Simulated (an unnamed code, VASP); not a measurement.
**SiC (Moissanite): VASP beside the unnamed code**

Aim: how closely do two programs agree when they are given the same cell, functional and k mesh?

Main program and level: unnamed code; plane waves, with VASP 6.6.1 beside it; single point at LDA and single point at r2SCAN.

## 1. The structure

Symmetry: P6_3mc, No. 186, hexagonal system. The conventional cell has a = 3.066 Å, b = 3.066 Å, c = 5.031 Å, α = 90.00°, β = 90.00°, γ = 120.00°. Si has 4 C at 1.86 to 1.94 Å nearest. Nearest to C lie 4 Si at 1.86 to 1.94 Å. Farther neighbours are not listed.

Structure file:

```cif
data_structure
_symmetry_space_group_name_H-M 'P 1'
_symmetry_Int_Tables_number 1
_cell_length_a 3.0657
_cell_length_b 3.0657
_cell_length_c 5.0311
_cell_angle_alpha 90.000
_cell_angle_beta 90.000
_cell_angle_gamma 120.000
_cell_volume 40.95
loop_
_atom_site_label
_atom_site_type_symbol
_atom_site_fract_x
_atom_site_fract_y
_atom_site_fract_z
_atom_site_occupancy
Si1 Si 0.66667 0.33333 0.50000 1
Si2 Si 0.33333 0.66667 0.00000 1
C3 C 0.66667 0.33333 0.88500 1
C4 C 0.33333 0.66667 0.38500 1
```

## 2. VASP: single point, LDA

A single point gives forces, pressure and levels at one fixed geometry, so differences don't come from the geometry; what else differs is listed under the comparison.

Lines of VASP's logs that name or quote its potential files are left out.

The input, INCAR:

```
SYSTEM = SiC
PREC = Accurate
ENCUT = 460
EDIFF = 1E-08
NELM = 100
ISMEAR = 0
SIGMA = 0.05
LREAL = .FALSE.
ALGO = Normal
GGA = CA
NBANDS = 14
LORBIT = 11
LWAVE = .TRUE.
LCHARG = .FALSE.
KPAR = 4
```

The input, POSCAR:

```
SiC
1.0
    3.0657122977      0.0000000000      0.0000000000
   -1.5328561489      2.6549847305      0.0000000000
    0.0000000000      0.0000000000      5.0311169307
Si C
2 2
Direct
    0.6666666667      0.3333333333      0.5000000000
    0.3333333333      0.6666666667      0.0000000000
    0.6666666667      0.3333333333      0.8850000000
    0.3333333333      0.6666666667      0.3850000000
```

The input, KPOINTS:

```
Automatic mesh
0
Gamma
6 6 3
0 0 0
```

Potentials, in the order of the species: Si_GW and C_GW (LDA family, release 64).

Started as:

```console
mpirun -np 4 vasp_std
```

Numbers of over 12 decimals in the logs are rounded to 6 here.

What it wrote:

```text
[banner, memory and clock lines left out]
running    4 mpi-ranks, on    1 nodes
 distrk:  each k-point on    1 cores,    4 groups
 distr:  one band on    1 cores,    1 groups

 POSCAR found type information on POSCAR SiC
 POSCAR found :  2 types and       4 ions
 LDA part: xc-table for (Slater(with rela. corr.)+CA(PZ))
 , standard interpolation
 POSCAR, INCAR and KPOINTS ok, starting setup
 FFT: planning ... GRIDC
 FFT: planning ... GRID_SOFT
 FFT: planning ... GRID
 WAVECAR not read
 entering main loop
       N       E                     dE             d eps       ncg     rms          rms(c)
DAV:   1     0.279552658586E+02    0.27955E+02   -0.68336E+03   448   0.945E+02
DAV:   2    -0.342505181854E+02   -0.62206E+02   -0.54184E+02   620   0.208E+02
DAV:   3    -0.373491250158E+02   -0.30986E+01   -0.30620E+01   548   0.431E+01
DAV:   4    -0.374644900182E+02   -0.11537E+00   -0.11517E+00   596   0.100E+01
DAV:   5    -0.374698648134E+02   -0.53748E-02   -0.53736E-02   588   0.178E+00    0.103E+01
DAV:   6    -0.334089256072E+02    0.40609E+01   -0.93831E+00   538   0.248E+01    0.301E+00
DAV:   7    -0.332849979028E+02    0.12393E+00   -0.12032E+00   602   0.816E+00    0.166E+00
DAV:   8    -0.332412181447E+02    0.43780E-01   -0.13461E-01   568   0.338E+00    0.390E-01
DAV:   9    -0.332356786423E+02    0.55395E-02   -0.16387E-02   580   0.107E+00    0.792E-02
DAV:  10    -0.332357229734E+02   -0.44331E-04   -0.27124E-03   646   0.392E-01    0.425E-02
DAV:  11    -0.332356931913E+02    0.29782E-04   -0.15669E-04   584   0.118E-01    0.743E-03
DAV:  12    -0.332356928986E+02    0.29275E-06   -0.10190E-05   618   0.301E-02    0.305E-03
DAV:  13    -0.332356925980E+02    0.30064E-06   -0.13472E-06   600   0.942E-03    0.246E-04
DAV:  14    -0.332356926196E+02   -0.21678E-07   -0.53704E-08   518   0.211E-03    0.180E-04
DAV:  15    -0.332356926226E+02   -0.30001E-08   -0.78118E-09   412   0.103E-03
   1 F= -.33235693E+02 E0= -.33235693E+02  d E =-.166159E-13
 writing wavefunctions
```

Parts of OUTCAR (step 2):

```text
ion  position               nearest neighbor table
   1  0.667  0.333  0.500-   4 1.86   4 1.86   4 1.86   3 1.94   2 3.08   2 3.08   2 3.08   2 3.08
                             2 3.08   2 3.08
   2  0.333  0.667  0.000-   3 1.86   3 1.86   3 1.86   4 1.94   1 3.08   1 3.08   1 3.08   1 3.08
                             1 3.08   1 3.08
   3  0.667  0.333  0.885-   2 1.86   2 1.86   2 1.86   1 1.94
   4  0.333  0.667  0.385-   1 1.86   1 1.86   1 1.86   2 1.94

  LATTYP: Found a hexagonal cell.
 ALAT       =     3.0657122977
 C/A-ratio  =     1.6410923277

 Subroutine GETGRP returns: Found 12 space group operations
 (whereof  6 operations were pure point group operations)

The static configuration has the point symmetry C_3v.
 The point group associated with its full space group is C_6v.

 Found     14 irreducible k-points:

   k-points           NKPTS =     14   k-points in BZ     NKDIM =     14   number of bands    NBANDS=     14

   dimension x,y,z NGX =    24 NGY =   24 NGZ =   36
   dimension x,y,z NGXF=    48 NGYF=   48 NGZF=   72

   ENCUT  =  460.0 eV  33.81 Ry    5.81 a.u.   5.36  5.36  8.80*2*pi/ulx,y,z

   NELECT =      16.0000    total number of electrons

 k-points in reciprocal lattice and weights: Automatic mesh
   0.00000000  0.00000000  0.00000000       0.009
   0.16666667  0.00000000  0.00000000       0.056
   0.33333333  0.00000000  0.00000000       0.056
   0.50000000  0.00000000  0.00000000       0.028
   0.16666667  0.16666667  0.00000000       0.056
   0.33333333  0.16666667  0.00000000       0.111
   0.33333333  0.33333333  0.00000000       0.019
   0.00000000  0.00000000  0.33333333       0.019
   0.16666667  0.00000000  0.33333333       0.111
[...]
0.33333333  0.16666667  0.33333333       0.222
   0.33333333  0.33333333  0.33333333       0.037

 average (electrostatic) potential at core
       1 -65.6313       2 -65.6313       3 -49.2022       4 -49.2022

 E-fermi :   8.3945

 k-point     1 :       0.0000    0.0000    0.0000
  band No.  band energies     occupation
    ...
      4       6.5930      2.00000
      5       6.5930      2.00000
      6       7.8801      2.00000
      7       7.8801      2.00000
      8       8.1523      2.00000
      9      12.8226      0.00000
     10      14.2885      0.00000
     11      14.6026      0.00000
     12      14.6026      0.00000
     13      15.7021      0.00000
    ...

 k-point     2 :       0.1667    0.0000    0.0000
  band No.  band energies     occupation
    ...
      4       4.4271      2.00000
      5       5.9043      2.00000
      6       6.3413      2.00000
      7       7.5826      2.00000
      8       7.7805      2.00000
      9      12.8185      0.00000
     10      14.6928      0.00000
     11      15.1086      0.00000
     12      15.2340      0.00000
     13      15.5016      0.00000
    ...

 k-point     3 :       0.3333    0.0000    0.0000
  band No.  band energies     occupation
    ...
      4       1.7111      2.00000
      5       3.5523      2.00000
      6       4.9554      2.00000
      7       6.3617      2.00000
      8       6.9506      2.00000
      9      11.2704      0.00000
     10      12.9147      0.00000
     11      15.1872      0.00000
     12      15.6231      0.00000
     13      16.4160      0.00000
    ...

  Total       -0.1560922     -0.1560922     -1.3446972      0.0000000     -0.0000000      0.0000000
  in kB       -6.1070859     -6.1070859    -52.6110842      0.0000000     -0.0000000      0.0000000
  external PRESSURE =     -21.6084186 kB  Pullay stress =       0.0000000 kB

  energy-cutoff  :      460.00
  volume of cell :       40.95
      direct lattice vectors                 reciprocal lattice vectors
     3.065712298  0.000000000  0.000000000     0.326188469  0.188325000  0.000000000
    -1.532856149  2.654984730  0.000000000     0.000000000  0.376650000  0.000000000
     0.000000000  0.000000000  5.031116931     0.000000000  0.000000000  0.198763021

 POSITION                                       TOTAL-FORCE (eV/Angst)
 -----------------------------------------------------------------------------------
      1.53286      0.88499      2.51556         0.000000     -0.000000      0.750330
     -0.00000      1.76999      0.00000        -0.000000      0.000000      0.750330
      1.53286      0.88499      4.45254        -0.000000      0.000000     -0.750330
     -0.00000      1.76999      1.93698         0.000000     -0.000000     -0.750330
 -----------------------------------------------------------------------------------
    total drift:                                0.000000      0.000000     -0.000002

  FREE ENERGIE OF THE ION-ELECTRON SYSTEM (eV)
  ---------------------------------------------------
  free  energy   TOTEN  =       -33.2356926226 eV

  energy  without entropy=      -33.2356926226  energy(sigma->0) =      -33.23569262

 total charge
# of ion       s       p       d       tot
------------------------------------------
    1        0.694   0.961   0.214   1.869
    2        0.694   0.961   0.214   1.869
    3        0.804   1.693   0.000   2.497
    4        0.804   1.693   0.000   2.497
--------------------------------------------------
tot          2.997   5.307   0.429   8.733

[... 3 further parts left out ...]
```

The run ends at a pressure of -2.16 GPa, with forces up to 0.75 eV/Å.

## 3. The unnamed code: single point, LDA

The unnamed code runs on its default PAW (the set named soft_2) files.

The same cell, functional (in two slightly different forms), mesh and smearing now go to the unnamed code, which takes its cutoff from its data sets.

The input, input.yaml:

```yaml
crystal:
  lattice:
    - [3.0657122977, 0.0, 0.0]
    - [-1.5328561489, 2.6549847305, 0.0]
    - [0.0, 0.0, 5.0311169307]
  atoms:
    - { symbol: Si, position: [0.6666666667, 0.3333333333, 0.5] }
    - { symbol: Si, position: [0.3333333333, 0.6666666667, 0.0] }
    - { symbol: C, position: [0.6666666667, 0.3333333333, 0.885] }
    - { symbol: C, position: [0.3333333333, 0.6666666667, 0.385] }
hamiltonian:
  xc: lda
  pseudopotentials: { kind: paw }
kpoints:
  mp_grid: { grid: [6, 6, 3] }
scf:
  occupations: { method: gaussian, width: 0.05 }
  n_extra_bands: 5
output:
  forces: true
  stress: true
  eigenvalues: true
```

Started as:

```console
dft run input.yaml --threads 2 --pin off --max-ram 4608MiB --backend cpu --events-out ev --progress --plain --runs-dir out
```

What it wrote:

```text
scf.n_extra_bands = 5 over 8 filled bands (N_el = 16.0): the run solves 13 bands
Engine: dft, aarch64-unknown-linux-gnu
Pseudopotentials: kind: paw
Pseudopotential: Si, paw, valence charge 4, recommended cutoff 420 eV (normal), Si.paw
Pseudopotential: C, paw, valence charge 4, recommended cutoff 420 eV (normal), C.paw
Functional definition: SPW92
  exchange = slater_x
  correlation = pw_c
Crystal: 4 atoms, lattice volume = 40.950 Å³
Basis set: ecut = 420 eV, 785 PW (Γ)
Bands: 13, of which v1, the nominal top of the filled ones, is band 8 counted from 1 (7 counted from 0)
Symmetry: 12 space group operations
Space group: P63mc (ITA 186), of the structure as read, at distance tolerance 3.4e-5 Å
k-points: 14 of 108 (time reversal used)
Non-local potential: Si, projectors of the file, l = 0: 2, l = 1: 2, l = 2: 2
Non-local potential: C, projectors of the file, l = 0: 2, l = 1: 2, l = 2: 1
PAW form: soft (Blöchl's): semilocal exchange-correlation on the pseudo side does not see the compensation charge
PAW frozen core: Si, regenerated for the run's functional, and the local potential with it (the file was generated under x = pbe(κ = 0.804, μ = 0.219515), c = pbe(β = 0.066725))
PAW frozen core: C, regenerated for the run's functional, and the local potential with it (the file was generated under x = pbe(κ = 0.804, μ = 0.219515), c = pbe(β = 0.066725))
PAW one-centre angular grid: Si, 110 points (default); XC on 64 Gauss nodes
PAW one-centre angular grid: C, 110 points (default); XC on 64 Gauss nodes
Initial density: superposition of atomic densities (neutral atoms: chi_scale 0, normalization atom), corrected by the library's trained network
Initial wavefunctions: pseudopotential atomic-orbital guess
Functional: x = slater, c = lda
SCF iter   1: F=—  HF=-1704.343722 eV  |F-HF|=—  |Δ(HF+E_count)|=         —  Δρ=7.38e-3  dr2=2.28e-2  ethr=1.77e-3  ⟨swp⟩=5.3  Hψ=1160  notcnv=0
preconditioner: auto → none  [insulator: Δε(μ)=2.110 eV  Ē_g=12.385 eV  σ=0.050 eV  W_gap=1.00  n_scr=2 (ndim 8)  ℏωp=23.2 eV  f_vac=0.000  D(μ)=0.00/eV (n_scr^D=0)  ε∞_Penn≈4.5]
SCF iter   2: F=—  HF=-1704.337508 eV  |F-HF|=—  |Δ(HF+E_count)|=   6.21e-3  Δρ=3.35e-3  dr2=2.09e-3  ethr=1.43e-4  ⟨swp⟩=2.8  Hψ=438  notcnv=0  defer=14
SCF iter   3: F=—  HF=-1704.336947 eV  |F-HF|=—  |Δ(HF+E_count)|=   5.61e-4  Δρ=1.38e-3  dr2=3.25e-4  ethr=1.31e-5  ⟨swp⟩=2.9  Hψ=281  notcnv=0  defer=14
SCF iter   4: F=—  HF=-1704.336868 eV  |F-HF|=—  |Δ(HF+E_count)|=   7.91e-5  Δρ=3.73e-4  dr2=2.45e-5  ethr=2.03e-6  ⟨swp⟩=1.0  Hψ=168  notcnv=0  defer=14
SCF iter   5: F=—  HF=-1704.336866 eV  |F-HF|=—  |Δ(HF+E_count)|=   2.53e-6  Δρ=4.32e-5  dr2=3.44e-7  ethr=1.53e-7  ⟨swp⟩=1.9  Hψ=246  notcnv=0  defer=14
SCF iter   6: F=-1704.336866 eV  HF=-1704.336866 eV  |F-HF|=5.88e-10  |Δ(HF+E_count)|=   5.75e-8  Δρ=4.14e-6  dr2=2.70e-9  ethr=6.25e-10  ⟨swp⟩=7.5  Hψ=864  notcnv=0
SCF 1 converged in 6 iterations: F = -1704.336866 eV  dr2 = 2.70e-9
  greatest PAW one-centre occupation: 0.639 electrons in one spin orbital (limit 2), on the C atom at site 3 (counted from 0), in its partial waves of l = 0
SCF converged after 6 iterations
Free energy (F): -1704.336866 eV
Harris-Foulkes:  -1704.336866 eV  (|F-HF|=5.88e-10)
Internal energy: -1704.336866 eV  (E = F + TS)
E sigma→0 (E₀):  -1704.336866 eV
Fermi energy:    10.769382 eV
--- Per-component energies (eV) ---
  E_band       = 55.848923
  E_kinetic    = 272.920071
  E_local      = -213.654389  (includes V_loc(G=0)·N_el)
  E_nonlocal   = 108.070520
  E_hartree    = 64.492403
  E_xc         = -209.906571
  E_vxc        = -219.371040  (∫ρ·V_xc dr)
  E_paw        = -1156.074402  (= ΣΔE_a)
  E_vpaw       = -21.100970  (= ΣTr[D̂ρ^β])
  E_aug_tail   = 0.000030  (compensation charges beyond the density's cutoff)
  E_ewald      = -570.478854
  E_core_change = 0.294326  (= ΣΔE_core)
  E_smearing   = -0.000000  (= −TS)
  E_closure    = -0.000000  (closes the sum)
  Σ components = -1704.336866   (vs F -1704.336866, Δ=0.00e0)
--- Forces (eV/Å), atoms counted from 1 ---
  atom   1  Si    -0.00000000     0.00000000     0.74522904
  atom   2  Si     0.00000000    -0.00000000     0.74522904
  atom   3  C      0.00000000     0.00000000    -0.74526345
  atom   4  C     -0.00000000    -0.00000000    -0.74526345
  max |Σ_I F_I| component: 6.88e-5 eV/Å
--- Stress (GPa, compression-positive) ---
       -0.225581       0.000000       0.000000
       -0.000000      -0.225581       0.000000
        0.000000       0.000000      -4.852841
  P = ⅓ Tr σ = -1.7680 GPa (-17.680 kbar)
--- Band table (eV; the first three rows and the last of 14) ---
  k-point 0: bands = [... 4 lower, 8.1177, 9.4026, 9.4026, 9.6756, 14.3370, 15.7964, 16.1333, 16.1333, ... 1 higher]
  k-point 1: bands = [... 4 lower, 8.4033, 8.4033, 9.0420, 9.0420, 14.8234, 16.1414, 16.3775, 16.3775, ... 1 higher]
  k-point 2: bands = [... 4 lower, 7.4288, 7.8631, 9.1050, 9.3042, 14.3439, 16.2129, 16.6288, 16.7523, ... 1 higher]
  k-point 13: bands = [... 4 lower, 3.1487, 4.4781, 7.3573, 7.3573, 13.8416, 15.2252, 15.2252, 16.8954, ... 1 higher]
```

Wall time 0.69 s (2 threads of Arm Neoverse V1, shared host); peak memory 0.26 GiB; 1.2 s of CPU time.

Reading the cycles: dr2 is the Hartree energy of the density residual (eV), the measure of convergence; HF is the Harris–Foulkes estimate of the energy, which meets the free energy F at convergence.

The run ends at a pressure of -1.77 GPa, with forces up to 0.75 eV/Å.

## 4. Side by side

Known differences besides the PAW data sets themselves: the two LDA forms differ slightly; the cutoff is 420 eV in the unnamed code and 460 eV in VASP; the unnamed code makes its cores anew for this functional, VASP keeps those of its LDA data sets. Total energies have different zeros and are not compared.

The two programs side by side:

| quantity | unnamed code | VASP | difference |
| --- | --- | --- | --- |
| gap on the k mesh (eV) | 2.188 | 2.179 | +0.010 |

Forces (eV/Å; atoms numbered as in POSCAR):

| atom | unnamed code x, y, z | VASP x, y, z |
| --- | --- | --- |
| Si1 | 0.000, 0.000, 0.745 | 0.000, 0.000, 0.750 |
| Si2 | 0.000, 0.000, 0.745 | 0.000, 0.000, 0.750 |
| C3 | 0.000, 0.000, -0.745 | 0.000, 0.000, -0.750 |
| C4 | 0.000, 0.000, -0.745 | 0.000, 0.000, -0.750 |

The forces differ by 2.9 meV/Å r.m.s., which is 0.7 % of the r.m.s. force of 0.43 eV/Å (both taken over all components).

(Continued in part 2 of 2.)

[Lines on the potential files, build, host, timing and source positions are cut from VASP's logs without a mark.]

[Logs are printed without paths, hosts, clocks, repeated set-up lines and the standing remarks that a program may print on its own settings, such as how far it seeks lower states.]

[Hosts, paths, dates, database ids (printed as entryN), source tags and the programs' standing remarks are cut or masked in the printed files.]
